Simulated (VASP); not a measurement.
# Pm: magnetic orders, part 2 of 3

Aim: compare collinear orders of Pm. The start is a computed cell from the Materials Project.

VASP 6.6.1, plane waves and PAW; the level of theory is named at each step.

Still holding for the runs below: The magnetic state follows from one typed start and may not be the lowest. The k-mesh is coarse for a metal.

So far. Step 2 (Magnetic order, start order fm, signs ++++): The largest moment at the end is 4.64 μB, and the moments of the cell sum to 21.32 μB.

### 3. Magnetic order, start order AFM 1, signs ++--

This step: PBE, spin-polarised, from moments of both signs; plane waves and PAW (Pm) (VASP 6.6.1).

Contents of INCAR:

```
SYSTEM = Pm
PREC = Accurate
ENCUT = 410
EDIFF = 1E-06
NELM = 150
ISMEAR = 1
SIGMA = 0.05
LREAL = .FALSE.
ALGO = Normal
GGA = PE
NBANDS = 48
ISPIN = 2
MAGMOM = 4 4 -4 -4
LASPH = .TRUE.
LMAXMIX = 6
AMIX = 0.2
BMIX = 1E-04
AMIX_MAG = 0.8
BMIX_MAG = 1E-04
LORBIT = 11
LWAVE = .FALSE.
LCHARG = .TRUE.
```

Contents of POSCAR:

```
Pm
1.0
    3.6761810624      0.0000000000      0.0000000000
   -1.8380905312      3.1836661890      0.0000000000
    0.0000000000      0.0000000000     11.7991114600
Pm
4
Direct
    0.6666666667      0.3333333333      0.7500000000
    0.0000000000      0.0000000000      0.5000000000
    0.3333333333      0.6666666667      0.2500000000
    0.0000000000      0.0000000000      0.0000000000
```

Contents of KPOINTS:

```
Automatic mesh
0
Gamma
6 6 2
0 0 0
```

Potentials, in the order of the species: Pm (PBE family, release 64).

Launch:

```bash
mpirun -np 1 vasp_std
```

The log of the run:

```text
[... set-up lines as in an earlier step ...]
 entering main loop
       N       E                     dE             d eps       ncg     rms          rms(c)
DAV:   1     0.707980622077E+03    0.70798E+03   -0.19505E+04  2688   0.162E+03
DAV:   2     0.119425579071E+03   -0.58856E+03   -0.55942E+03  3312   0.346E+02
DAV:   3    -0.883760349969E+01   -0.12826E+03   -0.11898E+03  3616   0.184E+02
DAV:   4    -0.239649187262E+02   -0.15127E+02   -0.13183E+02  4992   0.710E+01
DAV:   5    -0.259964784579E+02   -0.20316E+01   -0.18626E+01  5184   0.257E+01    0.568E+01
DAV:   6    -0.406694717227E+02   -0.14673E+02   -0.47901E+01  4624   0.563E+01    0.692E+01
DAV:   7    -0.298851244937E+02    0.10784E+02   -0.51614E+01  4496   0.325E+01    0.332E+01
DAV:   8    -0.748494879224E+02   -0.44964E+02   -0.18892E+02  4520   0.119E+02    0.953E+01
DAV:   9    -0.319790330097E+02    0.42870E+02   -0.44983E+01  5032   0.473E+01    0.497E+01
DAV:  10    -0.329803247653E+02   -0.10013E+01   -0.87838E+00  5136   0.162E+01    0.630E+01
DAV:  11    -0.314217839892E+02    0.15585E+01   -0.23461E+00  4912   0.724E+00    0.410E+01
DAV:  12    -0.329871853275E+02   -0.15654E+01   -0.27222E+01  4632   0.240E+01    0.670E+01
DAV:  13    -0.360690310303E+02   -0.30818E+01   -0.21692E+00  5088   0.152E+01    0.699E+01
DAV:  14    -0.390803310306E+02   -0.30113E+01   -0.21839E+00  4888   0.147E+01    0.616E+01
DAV:  15    -0.322934113088E+02    0.67869E+01   -0.42319E+00  4232   0.153E+01    0.428E+01
DAV:  16    -0.307280830659E+02    0.15653E+01   -0.69984E-01  4984   0.832E+00    0.337E+01
DAV:  17    -0.309317227723E+02   -0.20364E+00   -0.29435E-01  4880   0.363E+00    0.357E+01
DAV:  18    -0.302991529878E+02    0.63257E+00   -0.86342E-01  4792   0.531E+00    0.206E+01
DAV:  19    -0.302965672205E+02    0.25858E-02   -0.21418E-02  4704   0.107E+00    0.206E+01
DAV:  20    -0.302086289129E+02    0.87938E-01   -0.52052E-01  4528   0.227E+00    0.114E+01
DAV:  21    -0.303830809227E+02   -0.17445E+00   -0.34148E-01  4936   0.275E+00    0.201E+01
DAV:  22    -0.303144294004E+02    0.68652E-01   -0.13032E-02  3232   0.852E-01    0.200E+01
DAV:  23    -0.303067195173E+02    0.77099E-02   -0.86891E-03  4992   0.572E-01    0.214E+01
DAV:  24    -0.303035899523E+02    0.31296E-02   -0.11968E-03  4440   0.211E-01    0.211E+01
DAV:  25    -0.303417207777E+02   -0.38131E-01   -0.66178E-03  4568   0.439E-01    0.221E+01
DAV:  26    -0.303670493265E+02   -0.25329E-01   -0.43512E-02  4096   0.875E-01    0.241E+01
DAV:  27    -0.301377667907E+02    0.22928E+00   -0.18120E-01  4424   0.230E+00    0.182E+01
DAV:  28    -0.301330099172E+02    0.47569E-02   -0.24647E-02  4912   0.932E-01    0.165E+01
DAV:  29    -0.301815079748E+02   -0.48498E-01   -0.47804E-03  4416   0.469E-01    0.173E+01
DAV:  30    -0.302039969805E+02   -0.22489E-01   -0.65198E-03  4344   0.452E-01    0.167E+01
[...]
DAV:  87    -0.304094092549E+02    0.42212E-04   -0.75865E-06  2672   0.156E-02    0.295E-01
DAV:  88    -0.304094556643E+02   -0.46409E-04   -0.15807E-05  3256   0.196E-02    0.275E-01
DAV:  89    -0.304095964611E+02   -0.14080E-03   -0.23568E-06  2632   0.149E-02    0.270E-01
DAV:  90    -0.304096524764E+02   -0.56015E-04   -0.10373E-06  2016   0.107E-02    0.269E-01
DAV:  91    -0.304096139741E+02    0.38502E-04   -0.11829E-06  2016   0.117E-02    0.271E-01
DAV:  92    -0.304096062623E+02    0.77118E-05   -0.37149E-06  2464   0.105E-02    0.258E-01
DAV:  93    -0.304096446015E+02   -0.38339E-04   -0.10673E-06  2136   0.994E-03    0.253E-01
DAV:  94    -0.304096764605E+02   -0.31859E-04   -0.47950E-07  2016   0.851E-03    0.250E-01
DAV:  95    -0.304096848489E+02   -0.83885E-05   -0.37734E-07  2016   0.794E-03    0.248E-01
DAV:  96    -0.304096936928E+02   -0.88438E-05   -0.20863E-07  2016   0.646E-03    0.248E-01
DAV:  97    -0.304096987278E+02   -0.50350E-05   -0.13540E-07  2016   0.561E-03    0.248E-01
DAV:  98    -0.304096992073E+02   -0.47947E-06   -0.90832E-08  1992   0.454E-03
   1 F= -.30409699E+02 E0= -.30407889E+02  d E =-.543193E-02  mag=     0.0000
```

It took 8.3 min on 1 MPI rank of Intel Xeon 6975P-C (Granite Rapids), shared host; peak memory 0.3 GiB.

Parts of OUTCAR (step 3):

```text
 Found     14 irreducible k-points:

   NELECT =      60.0000    total number of electrons

 E-fermi :   5.7979

 spin component 1
 k-point     1 :       0.0000    0.0000    0.0000
  band No.  band energies     occupation
    ...
     27       5.6584      1.00029
     28       5.6586      1.00029
     29       5.7513      1.01658
     30       5.7888      0.65204
     31       5.7888      0.65148
     32       5.8407     -0.00289
     33       5.8509     -0.03028
     34       5.8510     -0.03036
     35       7.0596      0.00000
     36       7.2348      0.00000
    ...

 k-point     2 :       0.1667    0.0000    0.0000
  band No.  band energies     occupation
    ...
     27       5.6485      1.00010
     28       5.6818      1.00246
     29       5.6899      1.00461
     30       5.7604      0.97648
     31       5.7918      0.60367
     32       5.7991      0.48008
     33       5.8556     -0.03460
     34       5.8972     -0.00841
     35       6.7140     -0.00000
     36       6.8255      0.00000
    ...

 k-point     3 :       0.3333    0.0000    0.0000
  band No.  band energies     occupation
    ...
     26       5.5398      1.00000
     27       5.6299      1.00001
     28       5.7154      1.02075
     29       5.7557      1.00070
     30       5.7595      0.98159
     31       5.8098      0.30536
     32       5.8713     -0.02913
     33       5.8765     -0.02439
     34       6.0280     -0.00000
     35       6.2151     -0.00000
    ...

 k-point     4 :       0.5000    0.0000    0.0000
  band No.  band energies     occupation
    ...
     25       5.4939      1.00000
     26       5.5266      1.00000
     27       5.6504      1.00012
     28       5.7032      1.01104
     29       5.7979      0.50073
     30       5.8135      0.25056
     31       5.8550     -0.03425
     32       5.8868     -0.01529
     33       5.9279     -0.00073
     34       5.9970     -0.00000
    ...

  Total       -0.0557003     -0.0557003      0.6094153      0.0000000      0.0000000     -0.0000000
  in kB       -0.6462411     -0.6462411      7.0705018      0.0000000      0.0000000     -0.0000000
  external PRESSURE =       1.9260066 kB  Pullay stress =       0.0000000 kB

 POSITION                                       TOTAL-FORCE (eV/Angst)
 -----------------------------------------------------------------------------------
      1.83809      1.06122      8.84933        -0.000000      0.000000     -0.130391
      0.00000      0.00000      5.89956        -0.000000     -0.000000      0.130391
     -0.00000      2.12244      2.94978         0.000000      0.000000     -0.130391
      0.00000      0.00000      0.00000         0.000000      0.000000      0.130391
 -----------------------------------------------------------------------------------
    total drift:                                0.000000      0.000000     -0.002133

  FREE ENERGIE OF THE ION-ELECTRON SYSTEM (eV)
  ---------------------------------------------------
  free  energy   TOTEN  =       -30.4096992073 eV

  energy  without entropy=      -30.4042672802  energy(sigma->0) =      -30.40788856

 total charge
# of ion       s       p       d       f       tot
--------------------------------------------------
    1        2.048   5.496   0.486   4.399  12.430
    2        2.048   5.496   0.494   4.390  12.427
    3        2.048   5.496   0.486   4.399  12.430
    4        2.048   5.496   0.494   4.390  12.427
--------------------------------------------------
tot          8.192  21.985   1.960  17.578  49.715

 magnetization (x)
# of ion       s       p       d       f       tot
--------------------------------------------------
    1       -0.003   0.025   0.203   4.383   4.609
    2       -0.003   0.024   0.212   4.370   4.604
    3        0.003  -0.025  -0.203  -4.383  -4.609
    4        0.003  -0.024  -0.212  -4.370  -4.604
--------------------------------------------------
tot          0.000   0.000   0.000   0.000   0.000

[... 9 parts as in an earlier step ...]

[... 4 further parts left out ...]
```

Numbers from this step:

```
electronic cycles       : 98
free energy (TOTEN)     : -30.41 eV
energy at zero smearing : -30.41 eV
Fermi energy            : 5.798 eV
```

Spin moment in the PAW sphere by atom:

```csv
atom,spin moment in the PAW sphere (μB)
Pm1,4.61
Pm2,4.60
Pm3,-4.61
Pm4,-4.60
```

Force by atom:

```
atom  x (eV/Å)  y (eV/Å)  z (eV/Å)   size
 Pm1     0.000     0.000    -0.130  0.130
 Pm2     0.000     0.000     0.130  0.130
 Pm3     0.000     0.000    -0.130  0.130
 Pm4     0.000     0.000     0.130  0.130
```

Spin density in the ac plane at fractional y = 0.000, with atoms of Pm within 0.2 Å of it.

Values in e/Å³, 24 rows by 14 columns, each cell a mean:
```
-4.2 -3.0 -1.2 -0.2 -0.1  0.0  0.0  0.0  0.0  0.0 -0.1 -0.4 -1.6 -3.4
-0.4 -0.3 -0.2 -0.1  0.0  0.0  0.0  0.0  0.0  0.0  0.0 -0.1 -0.2 -0.4
 0.0  0.0  0.0  0.0  0.0  0.0  0.0  0.0  0.0  0.0  0.0  0.0  0.0  0.0
 0.0  0.0  0.0  0.0  0.0  0.0  0.0  0.0  0.0  0.0  0.0  0.0  0.0  0.0
 0.0  0.0  0.0  0.0  0.0  0.0  0.0  0.0  0.0  0.0  0.0  0.0  0.0  0.0
 0.0  0.0  0.0  0.0  0.0  0.1  0.1  0.1  0.1  0.1  0.0  0.0  0.0  0.0
 0.0  0.0  0.0  0.0  0.0  0.1  0.1  0.0  0.1  0.1  0.0  0.0  0.0  0.0
 0.0  0.0  0.0  0.0  0.0  0.0  0.0  0.0  0.0  0.0  0.0  0.0  0.0  0.0
 0.0  0.0  0.0  0.0  0.0  0.0  0.0  0.0  0.0  0.0  0.0  0.0  0.0  0.0
 0.1  0.1  0.1  0.0  0.0  0.0  0.0  0.0  0.0  0.0  0.0  0.0  0.1  0.1
 1.3  1.0  0.4  0.1  0.0  0.0  0.0  0.0  0.0  0.0  0.1  0.1  0.5  1.1
 6.2  4.4  1.9  0.4  0.1  0.0  0.0  0.0  0.0  0.1  0.1  0.7  2.5  5.0
 4.3  3.1  1.3  0.2  0.1  0.0  0.0  0.0  0.0  0.0  0.1  0.5  1.7  3.5
 0.3  0.3  0.2  0.1  0.0  0.0  0.0  0.0  0.0  0.0  0.0  0.1  0.2  0.3
 0.0  0.0  0.0  0.0  0.0  0.0  0.0  0.0  0.0  0.0  0.0  0.0  0.0  0.0
 0.0  0.0  0.0  0.0  0.0  0.0  0.0  0.0  0.0  0.0  0.0  0.0  0.0  0.0
 0.0  0.0  0.0  0.0  0.0  0.0  0.0  0.0  0.0  0.0  0.0  0.0  0.0  0.0
 0.0  0.0  0.0  0.0  0.0 -0.1 -0.1 -0.1 -0.1 -0.1  0.0  0.0  0.0  0.0
 0.0  0.0  0.0  0.0  0.0 -0.1 -0.1  0.0 -0.1 -0.1  0.0  0.0  0.0  0.0
 0.0  0.0  0.0  0.0  0.0  0.0  0.0  0.0  0.0  0.0  0.0  0.0  0.0  0.0
 0.0  0.0  0.0  0.0  0.0  0.0  0.0  0.0  0.0  0.0  0.0  0.0  0.0  0.0
-0.1 -0.1 -0.1  0.0  0.0  0.0  0.0  0.0  0.0  0.0  0.0  0.0 -0.1 -0.1
-1.4 -1.1 -0.4 -0.1  0.0  0.0  0.0  0.0  0.0  0.0 -0.1 -0.2 -0.6 -1.2
-6.1 -4.4 -1.9 -0.4 -0.1  0.0  0.0  0.0  0.0 -0.1 -0.1 -0.7 -2.5 -4.9
```
Columns run along a (3.7 Å), rows up along c (11.8 Å). Atoms in or near the plane, at fractional coordinates: Pm at (0.00, 0.50), Pm at (0.00, 0.00).

Valence density in the ac plane at fractional y = 0.000, with atoms of Pm within 0.2 Å of it. It is the smooth field of the valence electrons, not physical close to the nuclei.

Ten even steps from '_' (0.1 e/Å³) to '@' (6.0 e/Å³), each cell a mean:
```
%%##++::______________::++%%
::::..__________________..::
____________________________
____________________________
____________________________
____________________________
____________________________
____________________________
____________________________
____________________________
++==::..______________..--==
@@@@**::____________..--##@@
%%##++::______________::++%%
::::..__________________..::
____________________________
____________________________
____________________________
____________________________
____________________________
____________________________
____________________________
____________________________
++==::..______________..--==
@@@@**::____________..--##@@
```
Columns run along a (3.7 Å), rows up along c (11.8 Å). Atoms in or near the plane, at fractional coordinates: Pm at (0.00, 0.50), Pm at (0.00, 0.00).

The largest moment at the end is 4.61 μB, and the moments of the cell sum to 0.00 μB.

### 4. Magnetic order, start order AFM 2, signs +-+-

INCAR: that of step 3 with these lines changed.

```diff
@@ -12,3 +12,3 @@
 ISPIN = 2
-MAGMOM = 4 4 -4 -4
+MAGMOM = 4 -4 4 -4
 LASPH = .TRUE.
@@ -21,2 +21,2 @@
 LWAVE = .FALSE.
-LCHARG = .TRUE.
+LCHARG = .FALSE.
```

POSCAR is that of step 3.

KPOINTS is that of step 3.

Launch:

```bash
mpirun -np 1 vasp_std
```

The log of the run:

```text
[... set-up lines as in an earlier step ...]
 entering main loop
       N       E                     dE             d eps       ncg     rms          rms(c)
DAV:   1     0.707997656936E+03    0.70800E+03   -0.19301E+04  2688   0.161E+03
DAV:   2     0.120687252179E+03   -0.58731E+03   -0.55705E+03  3304   0.346E+02
DAV:   3    -0.837900063257E+01   -0.12907E+03   -0.11979E+03  3640   0.184E+02
DAV:   4    -0.237128181300E+02   -0.15334E+02   -0.13216E+02  4944   0.705E+01
[...]
DAV:   8    -0.662611830268E+02   -0.35937E+02   -0.11384E+02  4560   0.404E+01    0.939E+01
DAV:   9    -0.304551209572E+02    0.35806E+02   -0.58374E+01  4672   0.437E+01    0.426E+01
DAV:  10    -0.344892379234E+02   -0.40341E+01   -0.11029E+01  5096   0.188E+01    0.776E+01
[... 101 further cycles ...]
DAV: 112    -0.302166549202E+02   -0.11339E-02   -0.16864E-04  3792   0.123E-01    0.138E-01
DAV: 113    -0.302167309164E+02   -0.75996E-04   -0.27236E-05  4680   0.503E-02    0.691E-02
DAV: 114    -0.302167589611E+02   -0.28045E-04   -0.17559E-05  3272   0.257E-02    0.344E-02
DAV: 115    -0.302168056102E+02   -0.46649E-04   -0.16798E-05  3256   0.236E-02    0.307E-02
[...]
DAV: 119    -0.302168227975E+02   -0.37445E-05   -0.32132E-07  1840   0.790E-03    0.604E-03
DAV: 120    -0.302168241991E+02   -0.14016E-05   -0.16121E-07  1776   0.529E-03    0.604E-03
DAV: 121    -0.302168244278E+02   -0.22877E-06   -0.13303E-07  1776   0.492E-03
   1 F= -.30216824E+02 E0= -.30213645E+02  d E =-.953728E-02  mag=     0.0090
```

Elapsed: 11 min, on 1 MPI rank; peak memory 0.31 GiB.

Parts of OUTCAR (step 4):

```text
  Total       -1.0641904     -1.0641904      2.2793069      0.0000000      0.0000000     -0.0000000
  in kB      -12.3468501    -12.3468501     26.4447619      0.0000000      0.0000000     -0.0000000
  external PRESSURE =       0.5836872 kB  Pullay stress =       0.0000000 kB

 POSITION                                       TOTAL-FORCE (eV/Angst)
 -----------------------------------------------------------------------------------
      1.83809      1.06122      8.84933        -0.000000      0.000000      0.000000
      0.00000      0.00000      5.89956        -0.000000      0.000000     -0.000000
     -0.00000      2.12244      2.94978         0.000000     -0.000000     -0.000000
      0.00000      0.00000      0.00000         0.000000      0.000000     -0.000000
 -----------------------------------------------------------------------------------
    total drift:                               -0.000000      0.000000     -0.000000

  FREE ENERGIE OF THE ION-ELECTRON SYSTEM (eV)
  ---------------------------------------------------
  free  energy   TOTEN  =       -30.2168244278 eV

  energy  without entropy=      -30.2072871484  energy(sigma->0) =      -30.21364533

 magnetization (x)
# of ion       s       p       d       f       tot
--------------------------------------------------
    1       -0.006   0.010   0.122   4.395   4.521
    2        0.006  -0.013  -0.154  -4.323  -4.485
    3       -0.006   0.010   0.122   4.395   4.521
    4        0.006  -0.013  -0.154  -4.323  -4.485
--------------------------------------------------
tot         -0.001  -0.006  -0.064   0.144   0.073

[... 2 parts as in an earlier step ...]

[... 1 further part left out ...]
[key lines of the parts left out:]
E-fermi :   5.8042
```

The largest moment at the end is 4.52 μB, and the moments of the cell sum to 0.01 μB.

(Continued in part 3 of 3.)

[Lines on the potential files, build, host, timing and source positions are cut from VASP's logs without a mark.]

[Logs are printed without paths, hosts, clocks, repeated set-up lines and the standing remarks that a program may print on its own settings, such as how far it seeks lower states.]

[Hosts, paths, dates, database ids (printed as entryN), source tags and the programs' standing remarks are cut or masked in the printed files.]

[Runs that stopped without an error message from VASP are left out.]

[In band tables of VASP the shares of atoms and orbitals are scaled to a sum of 1 inside the atoms' spheres.]
